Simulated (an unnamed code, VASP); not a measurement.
# Cross-check of ZnSe (Stilleite) between VASP and the unnamed code

Wanted: the spread between two codes on one cell, functional and k mesh. The structure shown comes from an earlier run, which isn't shown and may have moved the atoms alone.

Calculated with the unnamed code; plane waves, with VASP 6.6.1 beside it; LDA.

## Step 1: Set-up

The structure is cubic, space group F-43m (No. 216). Conventional cell: a = 5.567 Å, b = 5.567 Å, c = 5.567 Å, α = 90.00°, β = 90.00°, γ = 90.00°. Nearest to Zn lie 4 Se at 2.41 Å. Se has 4 Zn at 2.41 Å nearest. Farther neighbours and most contacts between anions are not listed.

## Step 2: unnamed code: elastic constants, LDA

Unnamed-code runs on norm-conserving files, of PseudoDojo where its log says so.

Elastic constants are differences of stresses under small strains, so they test the stress and the mesh.

File input.yaml:

```yaml
crystal:
  lattice:
    - [-2.7833084776, 0.0, 2.7833084776]
    - [0.0, 2.7833084776, 2.7833084776]
    - [-2.7833084776, 2.7833084776, 0.0]
  atoms:
    - { symbol: Zn, position: [0.0, 0.0, 0.0] }
    - { symbol: Se, position: [0.25, 0.25, 0.25] }
kpoints:
  mp_grid: { grid: [8, 8, 8] }
hamiltonian:
  xc: lda
  pseudopotentials: { kind: nc, accuracy: standard }
scf:
  occupations: { method: fixed }
output:
  forces: true
  stress: true
  eigenvalues: true
basis:
  ecutwfc: 1306.147
elastic:
  mode: relaxed_ion
```

The run is started by

```
> dft run input.yaml --threads 8 --pin off --max-ram 32768MiB --backend cpu --events-out ev --progress --plain --runs-dir out
```

Log:

```text
Engine: dft, aarch64-unknown-linux-gnu
Pseudopotentials: kind: nc
Pseudopotential: Zn, nc, valence charge 20, recommended cutoff 1142.878222 eV (normal), Zn.nc.paw (PseudoDojo's, or run here from an input of PseudoDojo's; its table is named by hamiltonian.pseudopotentials.accuracy)
Pseudopotential: Se, nc, valence charge 16, recommended cutoff 1170.089609 eV (normal), Se.nc.paw (PseudoDojo's, or run here from an input of PseudoDojo's; its table is named by hamiltonian.pseudopotentials.accuracy)
Functional definition: SPW92
  exchange = slater_x
  correlation = pw_c
Crystal: 2 atoms, lattice volume = 43.124 Å³
Basis set: ecut = 1306.147 eV, 4645 PW (Γ)
Bands: 22, of which v1, the nominal top of the filled ones, is band 18 counted from 1 (17 counted from 0)
Symmetry: 24 space group operations
Space group: F-43m (ITA 216), of the structure as read, at distance tolerance 3.5e-5 Å
k-points: 29 of 512 (time reversal used)
Non-local potential: Zn, projectors of the file, l = 0: 2, l = 1: 2, l = 2: 2
Non-local potential: Se, projectors of the file, l = 0: 2, l = 1: 2, l = 2: 2
Initial density: superposition of atomic densities (chi_scale 0.1, normalization cell, long waves kept (reshape's long-wave potential 0.00 eV rms))
Initial wavefunctions: pseudopotential atomic-orbital guess
Functional: x = slater, c = lda
SCF iter   1: F=—  HF=-8985.108220 eV  |F-HF|=—  |Δ(HF+E_count)|=         —  Δρ=9.48e-2  dr2=3.10e0  ethr=3.10e-3  ⟨swp⟩=4.9  Hψ=2514  notcnv=0  defer=53
preconditioner: auto → none  [insulator: Δε(μ)=0.972 eV  Ē_g=13.444 eV  n_scr=14 (ndim 8)  ℏωp=24.0 eV  f_vac=0.112  ε∞_Penn≈4.2]
SCF iter   2: F=—  HF=-8984.020531 eV  |F-HF|=—  |Δ(HF+E_count)|=    1.09e0  Δρ=3.40e-2  dr2=3.37e-1  ethr=3.10e-3  ⟨swp⟩=3.3  Hψ=1718  notcnv=0  defer=36
SCF iter   3: F=—  HF=-8983.913799 eV  |F-HF|=—  |Δ(HF+E_count)|=   1.07e-1  Δρ=1.07e-2  dr2=2.22e-2  ethr=9.37e-4  ⟨swp⟩=3.0  Hψ=1124  notcnv=0  defer=53
SCF iter   4: F=—  HF=-8983.906662 eV  |F-HF|=—  |Δ(HF+E_count)|=   7.14e-3  Δρ=2.99e-3  dr2=1.73e-3  ethr=6.17e-5  ⟨swp⟩=2.8  Hψ=1315  notcnv=0  defer=53
SCF iter   5: F=—  HF=-8983.906018 eV  |F-HF|=—  |Δ(HF+E_count)|=   6.45e-4  Δρ=6.97e-4  dr2=5.84e-5  ethr=4.80e-6  ⟨swp⟩=2.4  Hψ=1189  notcnv=0  defer=53
SCF iter   6: F=—  HF=-8983.905988 eV  |F-HF|=—  |Δ(HF+E_count)|=   2.96e-5  Δρ=1.40e-4  dr2=4.58e-6  ethr=1.62e-7  ⟨swp⟩=2.9  Hψ=1164  notcnv=0  defer=53
SCF iter   7: F=—  HF=-8983.906020 eV  |F-HF|=—  |Δ(HF+E_count)|=   3.18e-5  Δρ=3.24e-5  dr2=2.53e-7  ethr=1.27e-8  ⟨swp⟩=2.0  Hψ=796  notcnv=0  defer=38
SCF iter   8: F=—  HF=-8983.905819 eV  |F-HF|=—  |Δ(HF+E_count)|=   2.01e-4  Δρ=1.63e-6  dr2=4.01e-10  ethr=7.02e-10  ⟨swp⟩=2.0  Hψ=870  notcnv=0  defer=25
SCF iter   9: F=—  HF=-8983.905819 eV  |F-HF|=—  |Δ(HF+E_count)|=  3.64e-12  Δρ=2.14e-7  dr2=7.89e-12  ethr=1.11e-12  ⟨swp⟩=2.4  Hψ=1171  notcnv=0  defer=25
SCF iter  10: F=—  HF=-8983.905819 eV  |F-HF|=—  |Δ(HF+E_count)|=  3.64e-12  Δρ=3.64e-8  dr2=1.25e-13  ethr=2.19e-14 (applied; sched 1.00e-12)  ⟨swp⟩=2.0  Hψ=1044  notcnv=0  defer=25
[...]
SCF 1 converged in 11 iterations: F = -8983.905819 eV  dr2 = 1.40e-15
Crystal: 2 atoms, lattice volume = 42.951 Å³
Basis set: ecut = 1306.147 eV, 4637 PW (Γ)
Symmetry: 8 space group operations
k-points: 59 of 512 (time reversal used)
Initial density: handed on by an earlier stage of this run
Initial wavefunctions: those handed on with the density
[...]
preconditioner: auto → none  [insulator: Δε(μ)=1.255 eV  Ē_g=12.166 eV  n_scr=14 (ndim 8)  ℏωp=24.0 eV  f_vac=0.157  ε∞_Penn≈4.9]
[...]
SCF 15 converged in 2 iterations: F = -8983.905796 eV  dr2 = 3.46e-15
[...]
SCF 16 converged in 10 iterations: F = -8983.905675 eV  dr2 = 1.72e-14
relax step   1: F+E_penalty+E_count = -8983.90567484 eV  Δ(F+E_penalty+E_count) = +0.000e0 eV  max|allowed force component| = 2.534e-2 eV/Å  Δτ_max = 0.0000 Å  (10 SCF iters, accepted)
[...]
SCF iter   2: F=—  HF=-8983.905936 eV  |F-HF|=—  |Δ(HF+E_count)|=   6.92e-6  Δρ=1.41e-4  dr2=1.64e-6  ethr=7.38e-8  ⟨swp⟩=2.1  Hψ=3410  notcnv=0  defer=178
SCF iter   3: F=—  HF=-8983.905726 eV  |F-HF|=—  |Δ(HF+E_count)|=   2.10e-4  Δρ=4.70e-5  dr2=1.51e-7  ethr=4.57e-9  ⟨swp⟩=2.0  Hψ=2611  notcnv=0  defer=111
SCF iter   4: F=—  HF=-8983.905726 eV  |F-HF|=—  |Δ(HF+E_count)|=   5.05e-8  Δρ=6.10e-6  dr2=3.34e-9  ethr=4.20e-10  ⟨swp⟩=2.6  Hψ=3458  notcnv=0  defer=111
SCF iter   5: F=—  HF=-8983.905726 eV  |F-HF|=—  |Δ(HF+E_count)|=  9.90e-10  Δρ=1.20e-6  dr2=2.08e-10  ethr=9.28e-12  ⟨swp⟩=2.0  Hψ=3487  notcnv=0  defer=111
SCF iter   6: F=—  HF=-8983.905726 eV  |F-HF|=—  |Δ(HF+E_count)|=  3.46e-11  Δρ=4.81e-7  dr2=5.85e-11  ethr=5.77e-13 (applied; sched 1.00e-12)  ⟨swp⟩=2.0  Hψ=3706  notcnv=0  defer=111
SCF iter   7: F=—  HF=-8983.905726 eV  |F-HF|=—  |Δ(HF+E_count)|=  1.46e-11  Δρ=9.88e-8  dr2=8.63e-13  ethr=1.62e-13 (applied; sched 1.00e-12)  ⟨swp⟩=2.0  Hψ=2850  notcnv=0  defer=111
SCF iter   8: F=-8983.905726 eV  HF=-8983.905726 eV  |F-HF|=0.00e0  |Δ(HF+E_count)|=  3.64e-12  Δρ=1.81e-8  dr2=4.32e-14  ethr=1.00e-12  ⟨swp⟩=5.0  Hψ=8360  notcnv=0
SCF 17 converged in 8 iterations: F = -8983.905726 eV  dr2 = 4.32e-14
relax step   2: F+E_penalty+E_count = -8983.90572591 eV  Δ(F+E_penalty+E_count) = -5.107e-5 eV  max|allowed force component| = 1.442e-6 eV/Å  Δτ_max = 0.0020 Å  (8 SCF iters, accepted)
iter 1 solved again at ethr=1.00e-12 eV; its pass at ethr=3.10e-3 eV (dr2=3.63e-12 eV) is discarded
SCF iter   1: F=—  HF=-8983.905726 eV  |F-HF|=—  |Δ(HF+E_count)|=         —  Δρ=1.77e-8  dr2=4.09e-14  ethr=1.00e-12  ⟨swp⟩=2.1  Hψ=9507  notcnv=0  defer=3
SCF iter   2: F=-8983.905726 eV  HF=-8983.905726 eV  |F-HF|=0.00e0  |Δ(HF+E_count)|=  3.64e-12  Δρ=8.10e-9  dr2=5.71e-15  ethr=1.00e-12  ⟨swp⟩=5.5  Hψ=8148  notcnv=0
SCF 18 converged in 2 iterations: F = -8983.905726 eV  dr2 = 5.71e-15
SCF converged after 11 iterations
Free energy (F): -8983.905819 eV
Harris-Foulkes:  -8983.905819 eV  (|F-HF|=0.00e0)
Internal energy: -8983.905819 eV  (E = F + TS)
E sigma→0 (E₀):  -8983.905819 eV
Fermi energy:    8.915916 eV
--- Per-component energies (eV) ---
  E_band       = -983.076747
  E_kinetic    = 4639.623537
  E_local      = -8464.139964  (includes V_loc(G=0)·N_el)
  E_nonlocal   = -2692.362951
  E_hartree    = 3339.456684
  E_xc         = -1252.565084
  E_vxc        = -1145.110739  (∫ρ·V_xc dr)
  E_ewald      = -4553.918041
  E_smearing   = -0.000000  (= −TS)
  E_closure    = -0.000000  (closes the sum)
  Σ components = -8983.905819   (vs F -8983.905819, Δ=0.00e0)
--- Forces (eV/Å), atoms counted from 1 ---
  atom   1  Zn    -0.00000000    -0.00000000     0.00000000
  atom   2  Se     0.00000000     0.00000000    -0.00000000
  max |Σ_I F_I| component: 3.70e-17 eV/Å
--- Stress (GPa, compression-positive) ---
       -0.000146      -0.000000       0.000000
        0.000000      -0.000146       0.000000
        0.000000       0.000000      -0.000146
  P = ⅓ Tr σ = -0.0001 GPa (-0.001 kbar)
--- Band table (eV; the first three rows and the last of 29) ---
  k-point 0: bands = [... 14 lower, 2.4739, 8.9159, 8.9159, 8.9159, 10.1654, 14.6180, 14.6180, 14.6180]
  k-point 1: bands = [... 14 lower, 2.4721, 7.5013, 8.7464, 8.7464, 11.1921, 14.5718, 14.8915, 14.8915]
  k-point 2: bands = [... 14 lower, 2.4736, 5.6621, 8.3882, 8.3882, 11.6117, 15.2883, 15.2883, 15.4782]
  k-point 28: bands = [... 14 lower, 2.8193, 3.9006, 5.8927, 5.9599, 14.2681, 14.6112, 15.8522, 16.4825]
--- Elastic constants: 2 strain directions × 4 members + reference (group order 24) ---
  dense FFT box of the reference and of every strained cell: 48×48×48
  strains applied: 11, 23; error gains: componentwise 1.00 (the most a stress slope's error grows in a printed constant), spectral 1.73 (1 for all six strains in a standard setting)
  C = ∂σ_k/∂η_j (tension-positive GPa; Voigt order 11 22 33 23 13 12):
        97.603     58.877     58.877      0.000     -0.000      0.000
        58.877     97.603     58.877      0.000     -0.000      0.000
        58.877     58.877     97.603      0.000     -0.000      0.000
        -0.000      0.000      0.000     43.012      0.000     -0.000
        -0.000     -0.000      0.000     -0.000     43.012      0.000
         0.000     -0.000      0.000     -0.000      0.000     43.012
  reference stress σ⁰ (GPa):      0.000      0.000      0.000     -0.000     -0.000      0.000
  C* (energy form; C + prestress term) asymmetry max|C*_kj − C*_jk| = 1.421e-14 GPa — a small one proves nothing (zero by symmetry where the batch's group is 432, −43m or m−3m); a large one is finite-difference/SCF noise where every solve meets its electron count
  moduli (Voigt/Reuss/Hill, GPa): K = 71.79/71.79/71.79   G = 33.55/28.90/31.22   E = 81.81   ν = 0.310
  mechanically stable: yes (min eigenvalue of sym C = 38.73 GPa)
  strain η (Voigt 11):  stress-route row diagonal C_11 = 97.60 GPa, energy-path curvature d²(F+E_count+ΔE)/dδ²/Ω₀ = 97.60 GPa
    cells at ±δ against ±2δ: C31 58.88 and 58.88 GPa, apart by 0.00 % of the column's largest entry
         δ    σ_11 (GPa)             F (eV)   n_scf  n_hpsi   n_pw
    -4.000e-3      -0.3922       -8983.9056081       7   23668   4637   relax 0 steps, max|allowed force component| 5.55e-17 eV/Å
    -2.000e-3      -0.1955       -8983.9057663       3   16135   4645   relax 0 steps, max|allowed force component| 7.63e-17 eV/Å
     2.000e-3       0.1949       -8983.9057660       3   15950   4656   relax 0 steps, max|allowed force component| 6.25e-17 eV/Å
     4.000e-3       0.3887       -8983.9056088       5   18393   4680   relax 0 steps, max|allowed force component| 8.33e-17 eV/Å
  strain η (Voigt 23):  stress-route row diagonal C_44 = 43.01 GPa, energy-path curvature d²(F+E_count+ΔE)/dδ²/Ω₀ = 43.00 GPa
    cells at ±δ against ±2δ: C44 43.01 and 43.01 GPa, apart by 0.00 % of the column's largest entry
         δ    σ_23 (GPa)             F (eV)   n_scf  n_hpsi   n_pw
    -4.000e-3      -0.1721       -8983.9057259       2   18572   4647   relax 3 steps, max|allowed force component| 6.69e-7 eV/Å
    -2.000e-3      -0.0860       -8983.9057956       2   18540   4646   relax 2 steps, max|allowed force component| 3.75e-7 eV/Å
     2.000e-3       0.0860       -8983.9057956       2   18550   4646   relax 2 steps, max|allowed force component| 2.07e-8 eV/Å
     4.000e-3       0.1721       -8983.9057259       2   18626   4647   relax 2 steps, max|allowed force component| 1.44e-6 eV/Å
```

Run time: 44 s. Hardware: 8 threads of Arm Neoverse V2, shared host; peak memory 0.72 GiB.

Reading the cycles: dr2 is the Hartree energy of the density residual (eV), the measure of convergence; HF is the Harris–Foulkes estimate of the energy, which meets the free energy F at convergence.

(Part 1 of 2 ends here.)

[Lines on the potential files, build, host, timing and source positions are cut from VASP's logs without a mark.]

[Logs are printed without paths, hosts, clocks, repeated set-up lines and the standing remarks that a program may print on its own settings, such as how far it seeks lower states.]

[Hosts, paths, dates, database ids (printed as entryN), source tags and the programs' standing remarks are cut or masked in the printed files.]

[VASP runs that did not converge can be left out without a line of their own.]
